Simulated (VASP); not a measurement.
# TaO3 (Pm-3m) in VASP: further runs, part 2 of 2

VASP 6.6.1. The steps go on from the part before.

## 3. Relaxation of cell and atoms, r2SCAN, collinear spin, ferromagnetic start

This run uses another cell than the first one, of 15.53 Å³/atom.

POSCAR

```
TaO3
1.0
    3.9603443700      0.0000000000      0.0000000000
    0.0000000000      3.9603443700      0.0000000000
    0.0000000000      0.0000000000      3.9603443700
Ta O
1 3
Direct
    0.5000000000      0.5000000000      0.5000000000
    0.0000000000      0.5000000000      0.5000000000
    0.5000000000      0.5000000000      0.0000000000
    0.5000000000      0.0000000000      0.5000000000
```

INCAR.step1

```
ALGO = Normal
EDIFF = 1E-5
EDIFFG = -0.005
ENCUT = 660
GGA = PE
GGA_COMPAT = False
IBRION = 2
ISIF = 3
ISMEAR = 0
ISPIN = 2
LASPH = True
LCHARG = False
LMAXMIX = 4
LREAL = False
LWAVE = True
MAGMOM = 0 0.39 0.39 0.39
NELM = 200
NELMIN = 4
NSW = 100
PREC = Accurate
SIGMA = 0.1
```

INCAR.step2

```
ALGO = Normal
EDIFF = 1E-7
EDIFFG = -0.01
ENCUT = 660
GGA_COMPAT = False
IBRION = 2
ISIF = 3
ISMEAR = 0
ISPIN = 2
ISTART = 1
LASPH = True
LCHARG = False
LMAXMIX = 4
LMIXTAU = True
LORBIT = 11
LREAL = False
LWAVE = False
MAGMOM = 0 0.39 0.39 0.39
METAGGA = R2SCAN
NELM = 200
NELMIN = 4
NSW = 80
PREC = Accurate
SIGMA = 0.1
```

KPOINTS

```
k-points
0
Gamma
  4 4 4
```

Potentials or basis: VASP PAW PBE potentials, release 64 (Ta_pv, O).

Run with:

```bash
> cat potpaw_PBE.64/Ta_pv/POTCAR potpaw_PBE.64/O/POTCAR > POTCAR
> cp INCAR.step1 INCAR
> mpirun -np 1 vasp_std > vasp.out
> cp INCAR.step2 INCAR
> mpirun -np 1 vasp_std > vasp.out
```

OUTCAR:

```text
EDIFF = 1E-7
   EDIFFG = -0.01
   ENCUT = 660
   IBRION = 2
   ISIF = 3
   ISMEAR = 0
   ISPIN = 2
   ISTART = 1
   LASPH = True
   LORBIT = 11
   LREAL = False
   METAGGA = R2SCAN
   NELM = 200
   NELMIN = 4
   NSW = 80
   PREC = Accurate

 ion  position               nearest neighbor table
   1  0.500  0.500  0.500-   2 1.98   3 1.98   4 1.98   3 1.98   4 1.98   2 1.98
   2  0.000  0.500  0.500-   1 1.98   1 1.98
   3  0.500  0.500  0.000-   1 1.98   1 1.98
   4  0.500  0.000  0.500-   1 1.98   1 1.98

  LATTYP: Found a simple cubic cell.
 ALAT       =     3.9603443700

  Lattice vectors:

 A1 = (   3.9603443700,   0.0000000000,   0.0000000000)
 A2 = (   0.0000000000,   3.9603443700,   0.0000000000)
 A3 = (   0.0000000000,   0.0000000000,   3.9603443700)

Analysis of symmetry for initial positions (statically):
=====================================================================
 Subroutine PRICEL returns:
 Original cell was already a primitive cell.

 Routine SETGRP: Setting up the symmetry group for a
 simple cubic supercell.

 Subroutine GETGRP returns: Found 48 space group operations
 (whereof 48 operations were pure point group operations)
 out of a pool of 48 trial point group operations.

The static configuration has the point symmetry O_h .

Analysis of symmetry for dynamics (positions and initial velocities):
[... 207 lines left out ...]
 cond. band min:      -0.6261332283   @ k =   0.2500   0.2500   0.2500
 fundamental gap:      0.1204968636
 Fermi energy:        -0.7199611767

 spin component 1

 k-point     1 :       0.0000    0.0000    0.0000
  band No.  band energies     occupation
      1     -35.4845      1.00000
      2     -35.4844      1.00000
      3     -35.4844      1.00000
      4     -19.8807      1.00000
      5     -19.2287      1.00000
      6     -19.2286      1.00000
[... 469 lines left out ...]
--------------------------------------- Ionic step        3  -------------------------------------------

 number of electron      29.0000007 magnetization       1.0000001

 Free energy of the ion-electron system (eV)
  ---------------------------------------------------
  ext. energy  EPLUGINS =         0.00000000
  ---------------------------------------------------
  free energy    TOTEN  =       -76.09157892 eV

  energy without entropy =      -76.07500223  energy(sigma->0) =      -76.08329058

 E-fermi :  -0.9297     XC(G=0):  -9.8192

 val. band max:       -0.9533843800   @ k =   0.2500   0.2500   0.0000
 cond. band min:      -0.8383869205   @ k =   0.2500   0.2500   0.2500
 fundamental gap:      0.1149974595
 Fermi energy:        -0.9296655520

 spin component 1

 k-point     1 :       0.0000    0.0000    0.0000
  band No.  band energies     occupation
      1     -35.9069      1.00000
      2     -35.9068      1.00000
      3     -35.9068      1.00000
      4     -19.9784      1.00000
      5     -19.3404      1.00000
      6     -19.3404      1.00000
[... 463 lines left out ...]
  FREE ENERGIE OF THE ION-ELECTRON SYSTEM (eV)
  ---------------------------------------------------
  free  energy   TOTEN  =       -76.0915789224 eV

  energy  without entropy=      -76.0750022324  energy(sigma->0) =      -76.08329058

 reached required accuracy - stopping structural energy minimisation

 total charge

# of ion       s       p       d       tot
------------------------------------------
    1        0.368   6.381   2.027   8.776
    2        1.579   3.466   0.000   5.044
    3        1.579   3.466   0.000   5.044
    4        1.579   3.466   0.000   5.044
--------------------------------------------------
tot          5.104  16.779   2.027  23.909

 magnetization (x)

# of ion       s       p       d       tot
------------------------------------------
    1       -0.006  -0.009  -0.120  -0.135
    2        0.006   0.324   0.000   0.330
    3        0.006   0.324   0.000   0.330
    4        0.006   0.324   0.000   0.330
--------------------------------------------------
tot          0.012   0.964  -0.120   0.856
```

OUTCAR.step1:

```text
EDIFF = 1E-5
   EDIFFG = -0.005
   ENCUT = 660
   GGA = PE
   IBRION = 2
   ISIF = 3
   ISMEAR = 0
   ISPIN = 2
   LASPH = True
   LREAL = False
   NELM = 200
   NELMIN = 4
   NSW = 100
   PREC = Accurate

 ion  position               nearest neighbor table
[... 507 lines left out ...]
 Fermi energy:        -0.7997944367

 spin component 2

 k-point     1 :       0.0000    0.0000    0.0000
  band No.  band energies     occupation
      1     -34.6639      1.00000
      2     -34.6639      1.00000
      3     -34.6639      1.00000
      4     -17.9987      1.00000
      5     -17.3009      1.00000
      6     -17.3009      1.00000
[... 240 lines left out ...]
  FREE ENERGIE OF THE ION-ELECTRON SYSTEM (eV)
  ---------------------------------------------------
  free  energy   TOTEN  =       -35.7104268892 eV

  energy  without entropy=      -35.6921334723  energy(sigma->0) =      -35.70128018

 reached required accuracy - stopping structural energy minimisation
```

It took 3.8 min on 1 thread of Intel Xeon Platinum 8559C (Emerald Rapids), shared host; peak memory 0.28 GiB.

What came out:

```
Free energy                                           : -76.0916 eV
Relaxed volume                                        : 15.21 Å³/atom
Relaxed cell                                          : a = 3.933 Å, b = 3.933 Å, c = 3.933 Å, α = 90.00°, β = 90.00°, γ = 90.00°
Space group after relaxing (to 0.1 Å)                 : Pm-3m (No. 221)
Energy gained by relaxing                             : 4.3 meV/atom
Ionic steps                                           : 3
Pressure after relaxing                               : 0.0 GPa
Band gap on the k mesh                                : zero (filled and empty bands overlap)
Net moment                                            : 1.00 μB per cell
Site moments                                          : Ta -0.14; O +0.33 μB
Valence electrons inside the program's atomic spheres : Ta 8.78; O 5.04
```

The path:
```csv
step,energy change (eV),largest force (eV/Å),pressure (GPa),volume (Å³)
1,0.0000,0.0000,-4.15,62.12
2,0.0393,0.0000,8.38,58.57
3,-0.0173,0.0000,-0.04,60.82
```

Final structure:
```
Ta O
1.0
     3.93269    0.00000    0.00000
     0.00000    3.93269    0.00000
     0.00000    0.00000    3.93269
Ta O
1 3
Direct
  0.50000 0.50000 0.50000
  0.00000 0.50000 0.50000
  0.50000 0.50000 0.00000
  0.50000 0.00000 0.50000
```

Levels at points of the mesh, in eV from the Fermi level:
Spin up:
```
           k point  band 11  band 12  band 13  band 14  band 15  band 16  band 17  band 18  band 19
(0.00, 0.00, 0.00)    -1.44    -1.44    -1.08    -1.08    -1.08     3.29     3.29     3.29     7.06
(0.50, 0.00, 0.00)    -2.40    -2.40    -1.67    -1.17    -1.17     3.36     5.80     5.80     7.67
(0.50, 0.50, 0.00)    -2.85    -2.02    -2.02    -1.86    -0.47     5.84     5.84     7.33     8.87
(0.50, 0.50, 0.50)    -4.60    -4.60    -0.46    -0.46    -0.46     7.36     7.36     7.36     9.60
```
Spin down:
| k point | band 11 | band 12 | band 13 | band 14 | band 15 | band 16 | band 17 | band 18 |
| --- | --- | --- | --- | --- | --- | --- | --- | --- |
| (0.00, 0.00, 0.00) | -0.42 | -0.42 | -0.39 | -0.39 | -0.39 | 3.12 | 3.12 | 3.12 |
| (0.50, 0.00, 0.00) | -1.92 | -1.62 | -0.69 | -0.38 | -0.38 | 3.19 | 6.02 | 6.02 |
| (0.50, 0.50, 0.00) | -2.16 | -1.57 | -1.11 | -1.11 | 0.65 | 6.06 | 6.06 | 7.53 |
| (0.50, 0.50, 0.50) | -4.02 | -4.02 | 0.66 | 0.66 | 0.66 | 7.56 | 7.56 | 7.56 |

Caveat: the k points lie up to 0.40 Å⁻¹ apart in the final cell, too coarse for converged energies and pressures of a metal; the PAW data sets were made with another functional, which shifts forces and pressure a little; spin-orbit coupling is left out, which moves the levels of the heavy elements.

## 4. Single point, r2SCAN, collinear spin, ferromagnetic start

This run uses another cell than the first one, of 15.53 Å³/atom.

POSCAR is that of step 3.

INCAR.step1

```
SYSTEM = TaO3
PREC = Accurate ; ENCUT = 520
ISMEAR = 0 ; SIGMA = 0.1
LREAL = .FALSE. ; LASPH = .TRUE.
NELM = 150 ; ISPIN = 2
MAGMOM = 0 0.38 0.38 0.38 ; LMAXMIX = 4
NBANDS = 26 ; GGA = PE
ALGO = Normal ; EDIFF = 1E-4
LWAVE = .TRUE. ; LCHARG = .FALSE.
```

INCAR.step2

```
SYSTEM = TaO3
PREC = Accurate ; ENCUT = 520
EDIFF = 1E-6 ; ISMEAR = 0
SIGMA = 0.1 ; LREAL = .FALSE.
LASPH = .TRUE. ; NELM = 150
ALGO = Normal ; ISIF = 2
LWAVE = .FALSE. ; LCHARG = .FALSE.
ISPIN = 2 ; MAGMOM = 0 0.38 0.38 0.38
LORBIT = 11 ; LMAXMIX = 4
METAGGA = R2SCAN ; LMIXTAU = .TRUE.
NBANDS = 26 ; ISTART = 1
```

KPOINTS

```
Automatic mesh
0
G
  10 10 10
  0 0 0
```

Potentials or basis: VASP PAW PBE potentials, release 64 (Ta_pv, O).

Run with:

```bash
> cat potpaw_PBE.64/Ta_pv/POTCAR potpaw_PBE.64/O/POTCAR > POTCAR
> cp INCAR.step1 INCAR
> mpirun -np 1 vasp_std > vasp.out
> cp INCAR.step2 INCAR
> mpirun -np 1 vasp_std > vasp.out
```

OUTCAR:

```text
SYSTEM = TaO3
   PREC = Accurate
   ENCUT = 520
   EDIFF = 1E-6
   ISMEAR = 0
   LREAL = .FALSE.
   LASPH = .TRUE.
   NELM = 150
   ISIF = 2
   ISPIN = 2
   LORBIT = 11
   METAGGA = R2SCAN
   ISTART = 1

 ion  position               nearest neighbor table
   1  0.500  0.500  0.500-   2 1.98   3 1.98   4 1.98   3 1.98   4 1.98   2 1.98
   2  0.000  0.500  0.500-   1 1.98   1 1.98
   3  0.500  0.500  0.000-   1 1.98   1 1.98
   4  0.500  0.000  0.500-   1 1.98   1 1.98

  LATTYP: Found a simple cubic cell.
 ALAT       =     3.9603443700

  Lattice vectors:

 A1 = (   3.9603443700,   0.0000000000,   0.0000000000)
 A2 = (   0.0000000000,   3.9603443700,   0.0000000000)
 A3 = (   0.0000000000,   0.0000000000,   3.9603443700)

Analysis of symmetry for initial positions (statically):
[... 1617 lines left out ...]

 POSITION                                       TOTAL-FORCE (eV/Angst)
 -----------------------------------------------------------------------------------
      1.98017      1.98017      1.98017         0.000000      0.000000      0.000000
      0.00000      1.98017      1.98017         0.000000      0.000000      0.000000
      1.98017      1.98017      0.00000         0.000000      0.000000      0.000000
      1.98017      0.00000      1.98017         0.000000      0.000000      0.000000
 -----------------------------------------------------------------------------------
    total drift:                                0.000000      0.000000     -0.000000

  FREE ENERGIE OF THE ION-ELECTRON SYSTEM (eV)
  ---------------------------------------------------
  free  energy   TOTEN  =       -76.1113800626 eV

  energy  without entropy=      -76.0998380926  energy(sigma->0) =      -76.10560908

 total charge

# of ion       s       p       d       tot
------------------------------------------
    1        0.360   6.361   2.000   8.721
    2        1.582   3.450   0.000   5.031
    3        1.582   3.450   0.000   5.031
    4        1.582   3.450   0.000   5.031
--------------------------------------------------
tot          5.105  16.710   2.000  23.815

 magnetization (x)

# of ion       s       p       d       tot
------------------------------------------
    1       -0.006  -0.009  -0.128  -0.143
    2        0.006   0.329   0.000   0.335
    3        0.006   0.329   0.000   0.335
    4        0.006   0.329   0.000   0.335
--------------------------------------------------
tot          0.012   0.977  -0.128   0.861
```

OSZICAR.step1:

```text
N       E                     dE             d eps       ncg     rms          rms(c)
DAV:   1     0.217266422019E+03    0.21727E+03   -0.15413E+04  5832   0.105E+03
DAV:   2    -0.293648264637E+02   -0.24663E+03   -0.23682E+03  7264   0.309E+02
DAV:   3    -0.418184772194E+02   -0.12454E+02   -0.12282E+02  7030   0.689E+01
DAV:   4    -0.419253071618E+02   -0.10683E+00   -0.10678E+00  6934   0.711E+00
DAV:   5    -0.419263448671E+02   -0.10377E-02   -0.10376E-02  6914   0.694E-01    0.355E+01
DAV:   6    -0.358825496004E+02    0.60438E+01   -0.16243E+01  6172   0.317E+01    0.122E+01
DAV:   7    -0.357845969291E+02    0.97953E-01   -0.75797E-01  6662   0.639E+00    0.948E+00
DAV:   8    -0.357574481311E+02    0.27149E-01   -0.29879E-01  6818   0.443E+00    0.373E+00
DAV:   9    -0.357525608764E+02    0.48873E-02   -0.30514E-02  7044   0.145E+00    0.693E-01
DAV:  10    -0.357501603546E+02    0.24005E-02   -0.55079E-03  6934   0.529E-01    0.254E-01
DAV:  11    -0.357503102792E+02   -0.14992E-03   -0.14137E-03  6272   0.256E-01    0.863E-02
DAV:  12    -0.357503277701E+02   -0.17491E-04   -0.89083E-05  4884   0.784E-02
   1 F= -.35750328E+02 E0= -.35743877E+02  d E =-.129009E-01  mag=     0.9821
```

Wall time 9.4 min (1 thread of Intel Xeon Platinum 8488C (Sapphire Rapids), shared host); peak memory 0.28 GiB.

What came out:

```yaml
Free_energy: -76.1114 eV
Pressure: -4.1 GPa
Band_gap_on_the_k_mesh: zero (filled and empty bands overlap)
Net_moment: 1.00 μB per cell
Site_moments: Ta -0.14; O +0.34 μB
Valence_electrons_inside_the_program's_atomic_spheres: Ta 8.72; O 5.03
```

Caveat: the cell stands under tension; the PAW data sets were made with another functional, which shifts forces and pressure a little; spin-orbit coupling is left out, which moves the levels of the heavy elements.

## 5. The runs side by side

| task | cell | k mesh | cutoff (eV) | gap on the mesh (eV) | pressure (GPa) | moment (μB) |
| --- | --- | --- | --- | --- | --- | --- |
| single point | a = 3.928 Å, 4 atoms | 6 × 6 × 6 | 660 | none | 0.6 | 1.00 |
| relaxation of cell and atoms | relaxed from a = 3.960 Å, 4 atoms | 4 × 4 × 4 | 660 | none | 0.0 | 1.00 |
| single point | a = 3.960 Å, 4 atoms | 10 × 10 × 10 | 520 | none | -4.1 | 1.00 |

Alike in all rows: level r2SCAN; potentials or basis VASP PAW PBE potentials, release 64 (Ta_pv, O); spin collinear, ferromagnetic start; smearing gaussian 0.1 eV.

Caveats: some runs use coarse meshes; the PAW data sets were made with another functional, which shifts forces and pressure a little; spin-orbit coupling is left out, which moves the levels of the heavy elements; the cell stands under tension (at least some runs).

Absolute energies hang on the potentials; compare differences alone.
